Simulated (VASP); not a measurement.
# CuSnF6 (R-3) in VASP: single point with r2SCAN+U

Aim: the single point of CuSnF6 with r2SCAN+U.

Program: VASP 6.6.1. These are calculated values, not measurements. Logs are shortened: lines on timing, memory, paths and dates and some standing lists are left out, and cuts for length are marked.

### Step 1. The structure

Symmetry: R-3, No. 148, trigonal system. The conventional cell has a = 5.174 Å, b = 5.174 Å, c = 13.938 Å, α = 90.00°, β = 90.00°, γ = 120.00°. F (site symmetry 1) is surrounded by 1 Sn at 1.98 Å. Cu (site symmetry -3) is surrounded by 6 F at 2.35 Å. Sn (site symmetry -3) has 6 F at 1.98 Å as nearest neighbours.

### Step 2. Single point, r2SCAN+U

Input file POSCAR:

```
CuSnF6
1.0
    2.5869032000      1.4935457900      4.6460075600
   -2.5869032000      1.4935457900      4.6460075600
    0.0000000000     -2.9871016700      4.6460075600
F Cu Sn
6 1 1
Direct
    0.4210000000      0.8090000000      0.0190000000
    0.0190000000      0.4210000000      0.8090000000
    0.8090000000      0.0190000000      0.4210000000
    0.5790000000      0.1910000000      0.9810000000
    0.9810000000      0.5790000000      0.1910000000
    0.1910000000      0.9810000000      0.5790000000
    0.5000000000      0.5000000000      0.5000000000
    0.0000000000      0.0000000000      0.0000000000
```

Input file INCAR.step1:

```
SYSTEM = CuSnF6
ALGO     = Normal         ! electronic algorithm
EDIFF    = 1E-4           ! SCF threshold, eV
ENCUT    = 520            ! plane-wave cutoff, eV
GGA      = PE             ! functional
ISMEAR   = 0              ! smearing method
LASPH    = .True.         ! aspherical terms in the spheres
LCHARG   = .False.        ! write CHGCAR
LDAU     = .True.         ! DFT+U
LDAUJ    = 0 0 0        
LDAUL    = -1 2 -1        ! shell
LDAUTYPE = 2            
LDAUU    = 0 3.33 0       ! U, eV
LMAXMIX  = 4              ! l up to which the mixer works
LREAL    = .False.        ! projectors in reciprocal space
LWAVE    = .True.         ! write WAVECAR
NBANDS   = 44             ! bands
NELM     = 150            ! most SCF steps
PREC     = Accurate       ! precision mode
SIGMA    = 0.0106         ! smearing width, eV
```

Input file INCAR.step2:

```
SYSTEM = CuSnF6
ALGO     = Normal         ! electronic algorithm
EDIFF    = 1E-7           ! SCF threshold, eV
ENCUT    = 520            ! plane-wave cutoff, eV
ISIF     = 2              ! what is computed and relaxed
ISMEAR   = 0              ! smearing method
ISTART   = 1            
LASPH    = .True.         ! aspherical terms in the spheres
LCHARG   = .False.        ! write CHGCAR
LDAU     = .True.         ! DFT+U
LDAUJ    = 0 0 0        
LDAUL    = -1 2 -1        ! shell
LDAUPRINT= 1            
LDAUTYPE = 2            
LDAUU    = 0 3.33 0       ! U, eV
LMAXMIX  = 4              ! l up to which the mixer works
LMIXTAU  = .True.       
LREAL    = .False.        ! projectors in reciprocal space
LWAVE    = .False.        ! write WAVECAR
METAGGA  = R2SCAN         ! meta-GGA
NBANDS   = 44             ! bands
NELM     = 150            ! most SCF steps
PREC     = Accurate       ! precision mode
SIGMA    = 0.0106         ! smearing width, eV
```

Input file KPOINTS:

```
k-points
0
Gamma
  4 4 4
  0 0 0
```

Potentials or basis: VASP PAW PBE potentials, release 64 (F, Cu, Sn_d).

Command:

```bash
$ cat potpaw_PBE.64/F/POTCAR potpaw_PBE.64/Cu/POTCAR potpaw_PBE.64/Sn_d/POTCAR > POTCAR
$ cp INCAR.step1 INCAR
$ mpirun -np 1 vasp_std > vasp.out
$ cp INCAR.step2 INCAR
$ mpirun -np 1 vasp_std > vasp.out
```

OUTCAR:

```text
SYSTEM = CuSnF6
   EDIFF = 1E-7
   ENCUT = 520
   ISIF = 2
   ISMEAR = 0
   ISTART = 1
   LASPH = .True.
   LREAL = .False.
   METAGGA = R2SCAN
   NELM = 150
   PREC = Accurate

 ion  position               nearest neighbor table
   1  0.421  0.809  0.019-   8 1.98
   2  0.019  0.421  0.809-   8 1.98
   3  0.809  0.019  0.421-   8 1.98
   4  0.579  0.191  0.981-   8 1.98
   5  0.981  0.579  0.191-   8 1.98
   6  0.191  0.981  0.579-   8 1.98
   7  0.500  0.500  0.500-
   8  0.000  0.000  0.000-   2 1.98   5 1.98   4 1.98   1 1.98   3 1.98   6 1.98

  LATTYP: Found a trigonal (rhomboedric) cell.
 ALAT       =     5.5234168266
 COS(alpha) =     0.5612928481

  Lattice vectors:

 A1 = (   2.5869032000,   1.4935457900,   4.6460075600)
 A2 = (  -2.5869032000,   1.4935457900,   4.6460075600)
 A3 = (   0.0000000000,  -2.9871016700,   4.6460075600)

Analysis of symmetry for initial positions (statically):
=====================================================================
 Subroutine PRICEL returns:
 Original cell was already a primitive cell.

 Routine SETGRP: Setting up the symmetry group for a
 trigonal (rhombohedral) supercell.

 Subroutine GETGRP returns: Found  6 space group operations
 (whereof  6 operations were pure point group operations)
 out of a pool of 12 trial point group operations.

The static configuration has the point symmetry S_6 .

Analysis of symmetry for dynamics (positions and initial velocities):
=====================================================================
 Subroutine PRICEL returns:
 Original cell was already a primitive cell.

 Routine SETGRP: Setting up the symmetry group for a
 trigonal (rhombohedral) supercell.

 Subroutine GETGRP returns: Found  6 space group operations
 (whereof  6 operations were pure point group operations)
 out of a pool of 12 trial point group operations.

The dynamic configuration has the point symmetry S_6 .

 Subroutine INISYM returns: Found  6 space group operations
 (whereof  6 operations are pure point group operations),
 and found     1 'primitive' translations

----------------------------------------------------------------------------------------

                                     Primitive cell

  volume of cell :     107.7038

  direct lattice vectors                    reciprocal lattice vectors
     2.586903200  1.493545790  4.646007560     0.193281295  0.111591015  0.071746269
    -2.586903200  1.493545790  4.646007560    -0.193281295  0.111591015  0.071746269
     0.000000000 -2.987101670  4.646007560     0.000000000 -0.223182031  0.071746027

  length of vectors
     5.523416827  5.523416827  5.523419469     0.234430674  0.234430674  0.234430611

  position of ions in fractional coordinates (direct lattice)
     0.421000000  0.809000000  0.019000000
     0.019000000  0.421000000  0.809000000
     0.809000000  0.019000000  0.421000000
     0.579000000  0.191000000  0.981000000
     0.981000000  0.579000000  0.191000000
     0.191000000  0.981000000  0.579000000
     0.500000000  0.500000000  0.500000000
     0.000000000  0.000000000  0.000000000

  ion indices of the primitive-cell ions
   primitive index   ion index
                 1           1
                 2           2
                 3           3
                 4           4
                 5           5
                 6           6
                 7           7
                 8           8

----------------------------------------------------------------------------------------

[... 51 lines left out ...]
   ICHARG =      0    charge: 1-file 2-atom 10-const
   ISPIN  =      1    spin polarized calculation?
   LNONCOLLINEAR =      F non collinear calculations
   LSORBIT =      F    spin-orbit coupling
   LASPH  =      T    aspherical Exc in radial PAW
   ENCUT  =  520.0 eV  38.22 Ry    6.18 a.u.  10.27 10.27 10.27*2*pi/ulx,y,z
   NELM   =    150;   NELMIN=  2; NELMDL=  0     # of ELM steps
   EDIFF  = 0.1E-06   stopping-criterion for ELM
   LREAL  =      F    real-space projection
   EDIFFG = 0.1E-05   stopping-criterion for IOM
   NSW    =      0    number of steps for IOM
   IBRION =     -1    ionic relax: 0-MD 1-quasi-New 2-CG
   NFREE  =      0    steps in history (QN), initial steepest desc. (CG)
   ISIF   =      2    stress and relaxation
   ISYM   =      2    0-nonsym 1-usesym 2-fastsym
   POTIM  = 0.5000    time-step for ionic-motion
   TEBEG  =    0.0;   TEEND  =   0.0 temperature during run
   PSTRESS=    0.0 pullay stress
   NELECT =      67.0000    total number of electrons
   NUPDOWN=      -1.0000    fix difference up-down
   EMIN   =  10.00;   EMAX   =-10.00  energy-range for DOS
   EFERMI =   0.00;   METHOD = LEGACY
   ISMEAR =     0;   SIGMA  =   0.01  broadening in eV -4-tet -1-fermi 0-gaus
   EFERMI_NEDOS =   21; number of points for ismear=-14 and -15
   IALGO  =     38    algorithm
   IMIX   =      4    mixing-type and parameters
     AMIX     =   0.40;   BMIX     =  1.00
     AMIX_MAG =   1.60;   BMIX_MAG =  1.00
  volume/ion in A,a.u.               =      13.46        90.85
  Fermi-wavevector in a.u.,A,eV,Ry     =   1.397514  2.640918 26.572793  1.953045
  Thomas-Fermi vector in A             =   2.520763
   LORBIT       =      0    0 simple, 1 ext, 2 COOP (PROOUT), +10 PAW based schemes
 LDA+U is selected, type is set to LDAUTYPE =  2
   angular momentum for each species LDAUL =    -1    2   -1
   U (eV)           for each species LDAUU =   0.0  3.3  0.0
   J (eV)           for each species LDAUJ =   0.0  0.0  0.0
   METAGGA = R2SCAN    functional components
   LHFCALC =     F    Hartree Fock is set to
   AEXX    =    0.0000 exact exchange contribution
   IVDW    =     0    specifies the selected vdW correction
   LEPSILON=     F    determine dielectric tensor
   LRPA    =     F    only Hartree local field effects (RPA)
 non-spin polarized calculation
 Gauss-broadening in eV      SIGMA  =   0.01
  energy-cutoff  :      520.00
  volume of cell :      107.70
 maximum number of plane-waves:      2940
 NGX is ok and might be reduce to    42
   NGX = 21   NGY = 21   NGZ = 21

atom =   7  type =  2  l = 2

 onsite density matrix

spin component  1

  0.9199 -0.0640 -0.0000  0.0101 -0.0000
 -0.0640  0.8913 -0.0000  0.0000  0.0101
 -0.0000 -0.0000  0.9712 -0.0000 -0.0000
  0.0101  0.0000 -0.0000  0.8913  0.0640
 -0.0000  0.0101 -0.0000  0.0640  0.9199

spin component  2

  0.9199 -0.0640 -0.0000  0.0101 -0.0000
 -0.0640  0.8913 -0.0000  0.0000  0.0101
 -0.0000 -0.0000  0.9712 -0.0000 -0.0000
  0.0101  0.0000 -0.0000  0.8913  0.0640
 -0.0000  0.0101 -0.0000  0.0640  0.9199

 occupancies and eigenvectors

  o =  0.8393  v = -0.4206 -0.6077 -0.0000 -0.4885  0.4639  0.0000  0.0000  0.0000  0.0000  0.0000      0.0000  0.0000  0.0000  0.0000  0.0000  0.0000  0.0000  0.0000  0.0000  0.0000
  o =  0.8393  v =  0.0000  0.0000  0.0000  0.0000  0.0000 -0.4206 -0.6077 -0.0000 -0.4885  0.4639      0.0000  0.0000  0.0000  0.0000  0.0000  0.0000  0.0000  0.0000  0.0000  0.0000
  o =  0.8393  v =  0.4639  0.4885  0.0000 -0.6077  0.4206  0.0000  0.0000  0.0000  0.0000  0.0000      0.0000  0.0000  0.0000  0.0000  0.0000  0.0000  0.0000  0.0000  0.0000  0.0000
  o =  0.8393  v =  0.0000  0.0000  0.0000  0.0000  0.0000  0.4639  0.4885  0.0000 -0.6077  0.4206      0.0000  0.0000  0.0000  0.0000  0.0000  0.0000  0.0000  0.0000  0.0000  0.0000
  o =  0.9712  v =  0.0000  0.0000  0.0000  0.0000  0.0000 -0.0002  0.0002  1.0000  0.0000  0.0001      0.0000  0.0000  0.0000  0.0000  0.0000  0.0000  0.0000  0.0000  0.0000  0.0000
  o =  0.9712  v = -0.0002  0.0002  1.0000  0.0000  0.0001  0.0000  0.0000  0.0000  0.0000  0.0000      0.0000  0.0000  0.0000  0.0000  0.0000  0.0000  0.0000  0.0000  0.0000  0.0000
  o =  0.9720  v =  0.6027 -0.4158  0.0002  0.4681  0.4947  0.0000  0.0000  0.0000  0.0000  0.0000      0.0000  0.0000  0.0000  0.0000  0.0000  0.0000  0.0000  0.0000  0.0000  0.0000
  o =  0.9720  v =  0.0000  0.0000  0.0000  0.0000  0.0000  0.6027 -0.4158  0.0002  0.4681  0.4947      0.0000  0.0000  0.0000  0.0000  0.0000  0.0000  0.0000  0.0000  0.0000  0.0000
  o =  0.9720  v =  0.0000  0.0000  0.0000  0.0000  0.0000 -0.4947  0.4681 -0.0003  0.4158  0.6027      0.0000  0.0000  0.0000  0.0000  0.0000  0.0000  0.0000  0.0000  0.0000  0.0000
  o =  0.9720  v = -0.4947  0.4681 -0.0003  0.4158  0.6027  0.0000  0.0000  0.0000  0.0000  0.0000      0.0000  0.0000  0.0000  0.0000  0.0000  0.0000  0.0000  0.0000  0.0000  0.0000

 number of electron      66.9999995 magnetization

 Free energy of the ion-electron system (eV)
  ---------------------------------------------------
  ext. energy  EPLUGINS =         0.00000000
  ---------------------------------------------------
  free energy    TOTEN  =       -68.91351543 eV

  energy without entropy =      -68.91058750  energy(sigma->0) =      -68.91205147

 E-fermi :  -1.2108     XC(G=0): -10.1647

 val. band max:       -1.2131080338   @ k =  -0.2500   0.2500   0.0000
 cond. band min:      -1.2088845031   @ k =   0.5000   0.2500   0.2500
 fundamental gap:      0.0042235307
 Fermi energy:        -1.2108470090

 k-point     1 :       0.0000    0.0000    0.0000
  band No.  band energies     occupation
      1     -23.5796      2.00000
      2     -23.5795      2.00000
      3     -23.5754      2.00000
      4     -22.8344      2.00000
      5     -22.7063      2.00000
      6     -22.7063      2.00000
[... 647 lines left out ...]
     43      14.3448      0.00000
     44      15.1011      0.00000

------------------------ aborting loop because EDIFF is reached ----------------------------------------

  FORCE on cell =-STRESS in cart. coord.  units (eV):
  Direction    XX          YY          ZZ          XY          YZ          ZX
  --------------------------------------------------------------------------------------
  -------------------------------------------------------------------------------------
  Total       -4.8999426     -4.8999419     -1.7613248      0.0000061      0.0000013     -0.0000000
  in kB      -72.8904641    -72.8904538    -26.2010781      0.0000913      0.0000190     -0.0000000
  external PRESSURE =     -57.3273320 kB  Pullay stress =       0.0000000 kB

 VOLUME and BASIS-vectors are now :
 -----------------------------------------------------------------------------
  energy-cutoff  :      520.00
  volume of cell :      107.70
      direct lattice vectors                 reciprocal lattice vectors
     2.586903200  1.493545790  4.646007560     0.193281295  0.111591015  0.071746269
    -2.586903200  1.493545790  4.646007560    -0.193281295  0.111591015  0.071746269
     0.000000000 -2.987101670  4.646007560     0.000000000 -0.223182031  0.071746027

 POSITION                                       TOTAL-FORCE (eV/Angst)
 -----------------------------------------------------------------------------------
     -1.00372      1.78031      5.80286         0.529945     -1.123809      0.234802
     -1.03994     -1.75941      5.80286         0.708274      1.020850      0.234802
      2.04365     -0.02091      5.80286        -1.238219      0.102958      0.234802
      1.00372     -1.78032      8.13516        -0.529945      1.123809     -0.234802
      1.03994      1.75940      8.13516        -0.708274     -1.020850     -0.234802
     -2.04365      0.02090      8.13516         1.238219     -0.102958     -0.234802
      0.00000     -0.00001      6.96901         0.000000     -0.000000      0.000000
      0.00000      0.00000      0.00000         0.000000     -0.000000      0.000000
 -----------------------------------------------------------------------------------
    total drift:                                0.000000     -0.000000      0.000000

  FREE ENERGIE OF THE ION-ELECTRON SYSTEM (eV)
  ---------------------------------------------------
  free  energy   TOTEN  =       -68.9135154345 eV

  energy  without entropy=      -68.9105875007  energy(sigma->0) =      -68.91205147
```

Run time: 4 min. Hardware: 1 thread of Intel Xeon Platinum 8488C (Sapphire Rapids), shared host; peak memory 0.31 GiB.

Results:

```
Free energy            : -68.9135 eV
Pressure               : -5.7 GPa
Largest force          : 1.264 eV/Å
Band gap on the k mesh : none (metal or under the smearing width)
```

Forces on the atoms (eV/Å):
```
F    0.530 -1.124  0.235
F    0.708  1.021  0.235
F   -1.238  0.103  0.235
F   -0.530  1.124 -0.235
F   -0.708 -1.021 -0.235
F    1.238 -0.103 -0.235
Cu   0.000  0.000  0.000
Sn   0.000  0.000  0.000
```

Eigenvalues of the final occupation matrices:
```tsv
site	spin	trace	eigenvalues
site 7 d	1	4.59	0.84 0.84 0.97 0.97 0.97
site 7 d	2	4.59	0.84 0.84 0.97 0.97 0.97
```

Caveat: the k mesh is coarse (spacing up to 0.37 Å⁻¹), so the values aren't converged; the PAW data sets were made with another functional, which shifts forces and pressure a little; an odd number of electrons without spin polarisation forces a metal; a magnetic or distorted state may lie lower; the run has no spin polarisation; U without spin polarisation on a metal has little footing.
